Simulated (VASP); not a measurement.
# CaC2 in VASP: a series of runs, part 2 of 2

VASP 6.6.1.

## 3. Relaxation of the atoms, PBEsol

The input, INCAR:

```
ALGO     = Normal         # electronic algorithm
EDIFF    = 1E-7           # SCF threshold, eV
EDIFFG   = -0.01          # ionic threshold
ENCUT    = 520            # plane-wave cutoff, eV
GGA      = PS             # functional
IBRION   = 2              # ionic algorithm
ISIF     = 2              # what is computed and relaxed
ISMEAR   = -1             # smearing method
ISYM     = 0            
LASPH    = T              # aspherical terms in the spheres
LCHARG   = F              # write CHGCAR
LREAL    = F              # projectors in reciprocal space
LWAVE    = F              # write WAVECAR
NELM     = 80             # most SCF steps
NSW      = 100            # ionic steps
PREC     = Accurate       # precision mode
SIGMA    = 0.01           # smearing width, eV
```

The input, KPOINTS:

```
k-points
0
Gamma
  4 3 2
```

The input, POSCAR:

```
CaC2
1.0
    0.0000000000     -3.7776557800      0.0000000000
   -3.5354042100      1.8888278900     -0.0015311300
    2.1349124600      0.0000000000     -7.0281280600
Ca C
2 4
Direct
    0.2007124500      0.4014249000      0.2466179400
    0.7992875500      0.5985751000      0.7533820600
    0.9197449800      0.8394899600      0.4346162300
    0.0802550200      0.1605100400      0.5653837700
    0.5491249800      0.0982499600      0.9410172900
    0.4508750200      0.9017500400      0.0589827100
```

Potentials or basis: VASP PAW PBE potentials, release 64 (Ca_sv, C).

The run is started by

```console
cat potpaw_PBE.64/Ca_sv/POTCAR potpaw_PBE.64/C/POTCAR > POTCAR
mpirun -np 1 vasp_std > vasp.out
```

OUTCAR:

```text
EDIFF = 1E-7
   EDIFFG = -0.01
   ENCUT = 520
   GGA = PS
   IBRION = 2
   ISIF = 2
   ISMEAR = -1
   ISYM = 0
   LASPH = T
   LREAL = F
   NELM = 80
   NSW = 100
   PREC = Accurate

 ion  position               nearest neighbor table
   1  0.201  0.401  0.247-   6 2.54   3 2.58   3 2.58
   2  0.799  0.599  0.753-   5 2.54   4 2.58   4 2.58
   3  0.920  0.839  0.435-   4 1.26   1 2.58   1 2.58
   4  0.080  0.161  0.565-   3 1.26   2 2.58   2 2.58
   5  0.549  0.098  0.941-   6 1.26   2 2.54
   6  0.451  0.902  0.059-   5 1.26   1 2.54

IMPORTANT INFORMATION: All symmetrisations will be switched off!
NOSYMM: (Re-)initialisation of all symmetry stuff for point group C_1.

----------------------------------------------------------------------------------------

                                     Primitive cell

  volume of cell :      93.8768

[... 273 lines left out ...]
[... ionic steps 4 to 7 ...]

--------------------------------------- Ionic step        8  -------------------------------------------

 number of electron      35.9999999 magnetization

------------------------ aborting loop because EDIFF is reached ----------------------------------------
[... 75 lines left out ...]
--------------------------------------- Ionic step       10  -------------------------------------------

 number of electron      35.9999999 magnetization

 Free energy of the ion-electron system (eV)
  ---------------------------------------------------
  ext. energy  EPLUGINS =         0.00000000
  ---------------------------------------------------
  free energy    TOTEN  =       -42.39114308 eV

  energy without entropy =      -42.39114308  energy(sigma->0) =      -42.39114308

 E-fermi :   1.1667     XC(G=0):  -9.6748

 val. band max:        0.9217907261   @ k =   0.2500   0.3333   0.0000
 cond. band min:       3.0163256963   @ k =   0.5000  -0.0000   0.5000
 fundamental gap:      2.0945349702
 Fermi energy:         1.1666542371

 k-point     1 :       0.0000    0.0000    0.0000
  band No.  band energies     occupation
      1     -37.1189      2.00000
      2     -37.1102      2.00000
      3     -18.3912      2.00000
      4     -18.2330      2.00000
      5     -18.1750      2.00000
      6     -18.1621      2.00000
[... 372 lines left out ...]
  FREE ENERGIE OF THE ION-ELECTRON SYSTEM (eV)
  ---------------------------------------------------
  free  energy   TOTEN  =       -42.3911430836 eV

  energy  without entropy=      -42.3911430836  energy(sigma->0) =      -42.39114308

 reached required accuracy - stopping structural energy minimisation
```

OSZICAR:

```text
N       E                     dE             d eps       ncg     rms          rms(c)
DAV:   1     0.307030581719E+03    0.30703E+03   -0.18179E+04   616   0.156E+03
DAV:   2    -0.212712813537E+02   -0.32830E+03   -0.32158E+03   750   0.416E+02
DAV:   3    -0.461327610730E+02   -0.24861E+02   -0.24792E+02  1002   0.102E+02
[... 69 lines left out ...]
       N       E                     dE             d eps       ncg     rms          rms(c)
DAV:   1    -0.423911432176E+02   -0.48262E-05   -0.94927E-04   628   0.235E-01    0.782E-03
DAV:   2    -0.423911435023E+02   -0.28468E-06   -0.17188E-05   784   0.331E-02    0.519E-03
DAV:   3    -0.423911430733E+02    0.42894E-06   -0.37372E-06   858   0.115E-02    0.164E-03
DAV:   4    -0.423911430836E+02   -0.10280E-07   -0.55822E-07   642   0.455E-03
  10 F= -.42391143E+02 E0= -.42391143E+02  d E =-.113151E-04
```

CONTCAR:

```text
CaC2
   1.00000000000000
     0.0000000000000000   -3.7776557799999999    0.0000000000000000
    -3.5354042099999998    1.8888278900000000   -0.0015311300000000
     2.1349124599999998    0.0000000000000000   -7.0281280600000002
  Ca              C
     2     4
Direct
     0.2003688240599265    0.4008394836486155    0.2466192052346662
     0.7996311892909789    0.5991605286485794    0.7533808021247527
     0.9192887814665701    0.8391314603495619    0.4346406459304749
     0.0807112083059176    0.1608685377085030    0.5653593486603546
     0.5487489095945806    0.0992066161784140    0.9413019033561441
     0.4512510872820263    0.9007933734663264    0.0586980946936079

  0.00000000E+00  0.00000000E+00  0.00000000E+00
  0.00000000E+00  0.00000000E+00  0.00000000E+00
  0.00000000E+00  0.00000000E+00  0.00000000E+00
  0.00000000E+00  0.00000000E+00  0.00000000E+00
  0.00000000E+00  0.00000000E+00  0.00000000E+00
  0.00000000E+00  0.00000000E+00  0.00000000E+00
```

It took 4.8 min on 1 thread of Intel Xeon 8259CL, shared host; peak memory 0.22 GiB.

What came out:

- Free energy: -42.3911 eV
- Energy gained by relaxing: 0.0 meV/atom
- Ionic steps: 10
- Pressure after relaxing: 0.3 GPa
- Largest force after relaxing: 0.006 eV/Å
- Band gap on the k mesh: 2.09 eV (least direct gap 2.57 eV)

Forces on the atoms (eV/Å):
```
Ca   0.000 -0.002  0.006
Ca   0.000  0.002 -0.006
C   -0.001  0.000  0.000
C    0.001  0.000  0.000
C   -0.001  0.001  0.001
C    0.001 -0.001 -0.001
```

Stress tensor (GPa, compression positive):
```
 0.40 -0.12 -0.02
-0.12  0.21  0.05
-0.02  0.05  0.16
```

Step by step:
| step | energy change (eV) | largest force (eV/Å) | pressure (GPa) |
| --- | --- | --- | --- |
| 1 | 0.0000 | 0.1192 | 0.42 |
| 2 | 0.0072 | 0.7621 | -0.64 |
| 3 | -0.0002 | 0.0142 | 0.27 |
| 4 | -0.0002 | 0.0143 | 0.27 |
| 5 | -0.0002 | 0.0141 | 0.27 |
| 6 | -0.0002 | 0.0209 | 0.26 |
| 7 | -0.0002 | 0.0474 | 0.24 |
| 8 | -0.0003 | 0.0325 | 0.25 |
| 9 | -0.0003 | 0.0202 | 0.25 |
| 10 | -0.0003 | 0.0061 | 0.26 |

Final structure:
```yaml
crystal:
  lattice:
    - [0.00000, -3.77766, 0.00000]
    - [-3.53540, 1.88883, -0.00153]
    - [2.13491, 0.00000, -7.02813]
  atoms:
    - { symbol: Ca, position: [0.20037, 0.40084, 0.24662] }
    - { symbol: Ca, position: [0.79963, 0.59916, 0.75338] }
    - { symbol: C, position: [0.91929, 0.83913, 0.43464] }
    - { symbol: C, position: [0.08071, 0.16087, 0.56536] }
    - { symbol: C, position: [0.54875, 0.09921, 0.94130] }
    - { symbol: C, position: [0.45125, 0.90079, 0.05870] }
```

Levels at points of the mesh, in eV from the valence-band top:
| k point | band 16 | band 17 | band 18 | band 19 | band 20 | band 21 |
| --- | --- | --- | --- | --- | --- | --- |
| (0.00, 0.00, 0.00) | -0.71 | -0.47 | -0.24 | 3.00 | 3.94 | 4.84 |
| (0.50, 0.00, 0.00) | -1.11 | -0.46 | -0.25 | 3.10 | 3.62 | 4.87 |
| (0.00, 0.00, 0.50) | -0.56 | -0.22 | -0.21 | 3.55 | 3.92 | 4.75 |
| (0.50, 0.00, 0.50) | -0.95 | -0.61 | -0.47 | 2.09 | 4.29 | 5.74 |

Caveat: the k points lie up to 0.57 Å⁻¹ apart; the PAW data sets were made with another functional, which shifts forces and pressure a little; an odd mesh through Γ misses points on the zone boundary, where band edges can lie.
